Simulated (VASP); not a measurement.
# HfN: which input changes matter, part 3 of 3

Which changes to a sound input spoil a run on HfN, which are harmless, and which give a warning? All runs use LDA. The start is a cell from a database of measured crystal structures.

VASP 6.6.1; LDA; plane waves and PAW (Hf_pv, N).

Still holding for the runs below: This run has no spin polarisation. Its electron count is odd, so without a moment it is a metal by construction. The k-mesh is coarse for a metal.

So far. Step 3 (Total energy, forces and stress (LDA), changed input): Energy and pressure equal those of the reference run, within 0.01 meV an atom and 0.01 GPa. Step 6 (Relaxing cell and atoms (LDA), changed input): It ends with forces that vanish by symmetry and a pressure of -0.06 GPa.

## 8. Total energy, forces and stress (LDA), changed input, try 3

A single point gives energy, forces and stress at these settings. Some settings are moved from the usual, to see what they do.

INCAR reads:

```
SYSTEM = HfN
PREC = Accurate
ENCUT = 800
EDIFF = 1E-06
NELM = 100
ISMEAR = -1
SIGMA = 0.05
LREAL = .FALSE.
ALGO = Normal
GGA = CA
NBANDS = 13
LASPH = .TRUE.
LORBIT = 11
LWAVE = .FALSE.
LCHARG = .FALSE.
KPAR = 2
ISIF = 2
```

POSCAR reads:

```
HfN
1.0
    0.0000000000      2.2750000000      2.2750000000
    2.2750000000      0.0000000000      2.2750000000
    2.2750000000      2.2750000000      0.0000000000
Hf N
1 1
Direct
    0.0000000000      0.0000000000      0.0000000000
    0.5000000000      0.5000000000      0.5000000000
```

KPOINTS reads:

```
Automatic mesh
0
Gamma
8 8 8
0 0 0
```

The projector-augmented-wave data sets are Hf_pv and N (LDA family, release 64).

Command:

```sh
$ mpirun -np 2 vasp_std
```

The log of the run:

```text
[... set-up lines as in an earlier step ...]
 entering main loop
       N       E                     dE             d eps       ncg     rms          rms(c)
DAV:   1     0.493535264933E+02    0.49354E+02   -0.10114E+04   754   0.152E+03
DAV:   2    -0.241608035101E+02   -0.73514E+02   -0.69007E+02  1009   0.280E+02
DAV:   3    -0.267822747676E+02   -0.26215E+01   -0.25951E+01   932   0.409E+01
DAV:   4    -0.267970620868E+02   -0.14787E-01   -0.14784E-01   789   0.342E+00
DAV:   5    -0.267971927946E+02   -0.13071E-03   -0.13070E-03   874   0.253E-01    0.481E+01
DAV:   6    -0.239567837827E+02    0.28404E+01   -0.99245E+00   829   0.238E+01    0.416E+01
DAV:   7    -0.238332711394E+02    0.12351E+00   -0.52876E-01   872   0.620E+00    0.266E+01
DAV:   8    -0.238001372190E+02    0.33134E-01   -0.15405E-01   864   0.337E+00    0.591E+00
DAV:   9    -0.237925299282E+02    0.76073E-02   -0.27022E-02   839   0.130E+00    0.194E+00
DAV:  10    -0.237922256708E+02    0.30426E-03   -0.17988E-03   905   0.390E-01    0.290E-01
DAV:  11    -0.237921869818E+02    0.38689E-04   -0.13079E-04   849   0.112E-01    0.193E-02
DAV:  12    -0.237921874317E+02   -0.44990E-06   -0.76524E-06   909   0.256E-02
   1 F= -.23792187E+02 E0= -.23788494E+02  d E =-.738719E-02
```

Elapsed: 15 s, on 2 MPI ranks of AMD EPYC 7R43, shared host; peak memory 0.26 GiB; 29 s of CPU time.

OUTCAR, selected parts (step 8):

```text
   ENCUT  =  800.0 eV  58.80 Ry    7.67 a.u.   7.42  7.42  7.42*2*pi/ulx,y,z

   NELECT =      15.0000    total number of electrons

 E-fermi :   7.9861

 k-point     1 :       0.0000    0.0000    0.0000
  band No.  band energies     occupation
    ...
      6       5.0851      2.00000
      7       5.0851      2.00000
      8       7.6172      1.99875
      9       7.6172      1.99875
     10       7.6172      1.99875
     11       9.7905      0.00000
     12       9.8518      0.00000
     13       9.8518      0.00000

  Total       -2.3064362     -2.3064362     -2.3064362      0.0000000      0.0000000      0.0000000
  in kB     -156.9198328   -156.9198328   -156.9198328      0.0000000      0.0000000      0.0000000
  external PRESSURE =    -156.9198328 kB  Pullay stress =       0.0000000 kB

 POSITION                                       TOTAL-FORCE (eV/Angst)
 -----------------------------------------------------------------------------------
      0.00000      0.00000      0.00000         0.000000      0.000000     -0.000000
      2.27500      2.27500      2.27500         0.000000     -0.000000      0.000000
 -----------------------------------------------------------------------------------
    total drift:                                0.000000      0.000000      0.000000

  FREE ENERGIE OF THE ION-ELECTRON SYSTEM (eV)
  ---------------------------------------------------
  free  energy   TOTEN  =       -23.7921874317 eV

  energy  without entropy=      -23.7848002373  energy(sigma->0) =      -23.78849383

[... 5 parts as in an earlier step ...]

[... 11 further parts left out ...]
```

Numbers from this step:

| Property | Result |
| --- | --- |
| free energy (TOTEN) | -23.79 eV |
| energy at zero smearing | -23.79 eV |
| Fermi energy | 7.986 eV |
| pressure | -15.69 GPa |

Against the reference run the energy at zero smearing moves by -2.03 meV an atom and the pressure by -0.03 GPa.

## 9. Relaxing cell and atoms (LDA)

The start need not lie at this functional's minimum. ISIF = 3 frees volume, shape and positions, and EDIFFG sets the threshold on forces and stress at which the search stops.

INCAR, as its differences from that of step 8:

```diff
@@ -2,3 +2,3 @@
 PREC = Accurate
-ENCUT = 800
+ENCUT = 520
 EDIFF = 1E-06
@@ -16,2 +16,5 @@
 KPAR = 2
-ISIF = 2
+IBRION = 2
+NSW = 60
+ISIF = 3
+EDIFFG = -0.01
```

POSCAR is that of step 8.

KPOINTS is that of step 8.

Command:

```sh
$ mpirun -np 2 vasp_std
```

The log of the run:

```text
[... set-up lines as in an earlier step ...]
 entering main loop
       N       E                     dE             d eps       ncg     rms          rms(c)
[... 12 cycles as in an earlier step ...]
   1 F= -.23788129E+02 E0= -.23784435E+02  d E =-.237881E+02
 curvature:   0.00 expect dE= 0.000E+00 dE for cont linesearch  0.000E+00
 trial: gam= 0.00000 g(F)=  0.184E-60 g(S)=  0.384E+00 ort = 0.000E+00 (trialstep = 0.100E+01)
 search vector abs. value=  0.384E+00
 bond charge predicted
       N       E                     dE             d eps       ncg     rms          rms(c)
DAV:   1    -0.250894232486E+02   -0.13013E+01   -0.41385E+01   754   0.604E+01    0.247E+01
DAV:   2    -0.239232177799E+02    0.11662E+01   -0.16583E+00   839   0.116E+01    0.115E+01
DAV:   3    -0.235681807267E+02    0.35504E+00   -0.65332E-01   834   0.766E+00    0.694E+00
DAV:   4    -0.235547211556E+02    0.13460E-01   -0.40317E-02   949   0.177E+00    0.434E+00
DAV:   5    -0.235530561317E+02    0.16650E-02   -0.31130E-03  1000   0.428E-01    0.121E-01
DAV:   6    -0.235530564483E+02   -0.31658E-06   -0.13283E-04   827   0.107E-01    0.654E-02
DAV:   7    -0.235530514447E+02    0.50036E-05   -0.45265E-06   884   0.197E-02    0.378E-02
DAV:   8    -0.235530514784E+02   -0.33666E-07   -0.31241E-07   447   0.457E-03
   2 F= -.23553051E+02 E0= -.23549502E+02  d E =0.235077E+00
[...]
3 F= -.23855691E+02 E0= -.23852095E+02  d E =-.675620E-01
 curvature:  -0.15 expect dE=-0.927E-04 dE for cont linesearch -0.927E-04
 ZBRENT: interpolating
 opt :   0.3402  next Energy=   -23.855778 (dE=-0.676E-01)
 bond charge predicted
       N       E                     dE             d eps       ncg     rms          rms(c)
DAV:   1    -0.238559771265E+02   -0.28604E-03   -0.49546E-03   754   0.647E-01    0.247E-01
DAV:   2    -0.238558338076E+02    0.14332E-03   -0.22739E-04   834   0.132E-01    0.115E-01
DAV:   3    -0.238557913802E+02    0.42427E-04   -0.79889E-05   809   0.803E-02    0.781E-02
DAV:   4    -0.238557889446E+02    0.24356E-05   -0.79057E-06   924   0.236E-02    0.456E-02
DAV:   5    -0.238557887307E+02    0.21395E-06   -0.61158E-07   552   0.664E-03
   4 F= -.23855789E+02 E0= -.23852195E+02  d E =-.676598E-01
 curvature:  -0.14 expect dE=-0.154E-05 dE for cont linesearch -0.154E-05
 trial: gam=-0.00539 g(F)=  0.478E-60 g(S)=  0.113E-04 ort = 0.208E-02 (trialstep = 0.868E+00)
 search vector abs. value=  0.430E-09
 reached required accuracy - stopping structural energy minimisation
```

The job ended after 19 s (2 MPI ranks; peak memory 0.21 GiB; 37 s of CPU time).

From OUTCAR (step 9):

```text
   NELECT =      15.0000    total number of electrons

 E-fermi :   8.5155

 k-point     1 :       0.0000    0.0000    0.0000
  band No.  band energies     occupation
    ...
      6       5.5457      2.00000
      7       5.5457      2.00000
      8       8.1092      1.99941
      9       8.1092      1.99941
     10       8.1092      1.99941
     11      10.5177      0.00000
     12      10.5177      0.00000
     13      10.8744      0.00000

  Total       -0.0124687     -0.0124687     -0.0124687     -0.0000000     -0.0000000      0.0000000
  in kB       -0.8982853     -0.8982853     -0.8982853     -0.0000000     -0.0000000      0.0000000
  external PRESSURE =      -0.8982853 kB  Pullay stress =       0.0000000 kB

 POSITION                                       TOTAL-FORCE (eV/Angst)
 -----------------------------------------------------------------------------------
      0.00000      0.00000      0.00000         0.000000      0.000000      0.000000
      2.23201      2.23201      2.23201        -0.000000     -0.000000     -0.000000
 -----------------------------------------------------------------------------------
    total drift:                                0.000000     -0.000000     -0.000000

  FREE ENERGIE OF THE ION-ELECTRON SYSTEM (eV)
  ---------------------------------------------------
  free  energy   TOTEN  =       -23.8557887307 eV

  energy  without entropy=      -23.8486008564  energy(sigma->0) =      -23.85219479

[... 9 parts as in an earlier step ...]

[... 9 further parts left out ...]
```

CONTCAR:

```
HfN
   1.00000000000000
     0.0000000000000000    2.2320067040943541    2.2320067040943541
     2.2320067040943541    0.0000000000000000    2.2320067040943541
     2.2320067040943541    2.2320067040943541   -0.0000000000000000
  Hf              N
     1     1
Direct
     0.0000000000000000    0.0000000000000000    0.0000000000000000
     0.5000000000000000    0.5000000000000000    0.5000000000000000
```

The steps of the relaxation:

| step | energy less that of the first step (eV) | largest force (eV/Å) | pressure (GPa) | volume (Å³) |
| --- | --- | --- | --- | --- |
| 1 | 0.0000 | 0.0000 | -15.67 | 23.55 |
| 2 | 0.2351 | 0.0000 | 44.81 | 19.84 |
| 3 | -0.0676 | 0.0000 | -0.67 | 22.28 |
| 4 | -0.0677 | 0.0000 | -0.09 | 22.24 |

| conventional cell, symmetrised | before | after | change |
| --- | --- | --- | --- |
| a (Å) | 4.550 | 4.464 | -1.9 % |
| b (Å) | 4.550 | 4.464 | -1.9 % |
| c (Å) | 4.550 | 4.464 | -1.9 % |
| volume (Å³/atom) | 11.77 | 11.12 | -5.6 % |

The relaxed structure:

```
Hf N
1.0
     0.00000    2.23201    2.23201
     2.23201    0.00000    2.23201
     2.23201    2.23201    0.00000
Hf N
1 1
Cartesian
  0.0000 0.0000 0.0000
  2.2320 2.2320 2.2320
```

This step gave:

```
free energy (TOTEN)             : -23.86 eV
energy at zero smearing         : -23.85 eV
Fermi energy                    : 8.515 eV
pressure                        : -0.08983 GPa
SCF cycles over all ionic steps : 33
```

It ends with forces that vanish by symmetry and a pressure of -0.09 GPa.

## 10. The runs together

```
                                              changed           job                                ended  energy (meV/atom)  pressure (GPa)  volume (%)
                     settings retyped at their values  single point                            converged              +0.00           +0.00           -
                                    overlapping atoms  single point  converged, with a warning or advice                  -               -           -
ALGO = Fast, ISMEAR = -5, SIGMA = 0.3, KSPACING = 0.4  single point  converged, with a warning or advice             -17.80           -0.28           -
                                          ALGO = Fast    relaxation                            converged                  -               -        -0.0
                                   NELM = 5, NSW = 30    relaxation                        not converged                  -               -           -
                                          ENCUT = 800  single point                            converged              -2.03           -0.03           -
```

## 11. Summary of results

- settings retyped at their values (single point): converged, +0.00 meV/atom
- overlapping atoms (single point): converged, with a warning or advice
- ALGO = Fast, ISMEAR = -5, SIGMA = 0.3, KSPACING = 0.4 (single point): converged, with a warning or advice, -17.80 meV/atom
- ALGO = Fast (relaxation): converged, volume -0.0 %
- NELM = 5, NSW = 30 (relaxation): not converged
- ENCUT = 800 (single point): converged, -2.03 meV/atom

In words: Changes that show themselves, by a stop, a warning or no convergence: overlapping atoms; ALGO = Fast, ISMEAR = -5, SIGMA = 0.3, KSPACING = 0.4; NELM = 5, NSW = 30 (where several settings stand together, the step names the one at fault, if it is known). Changes with no effect beyond 1 meV an atom and 0.1 GPa here: settings retyped at their values. Differences of single points are from the reference run, and of volumes from the sound relaxation. The k-sampling is coarse for a metal, so the Fermi level, pressures and the shape of the cell carry errors. With an odd electron count and no spin the cell is a metal by construction.

[Lines on the potential files, build, host, timing and source positions are cut from VASP's logs without a mark.]

[Logs are printed without paths, hosts, clocks, repeated set-up lines and the standing remarks that a program may print on its own settings, such as how far it seeks lower states.]

[Hosts, paths, dates, database ids (printed as entryN), source tags and the programs' standing remarks are cut or masked in the printed files.]

[A measured line is paired with the nearest computed mode of its activity, which favours agreement.]

[In band tables of VASP the shares of atoms and orbitals are scaled to a sum of 1 inside the atoms' spheres.]
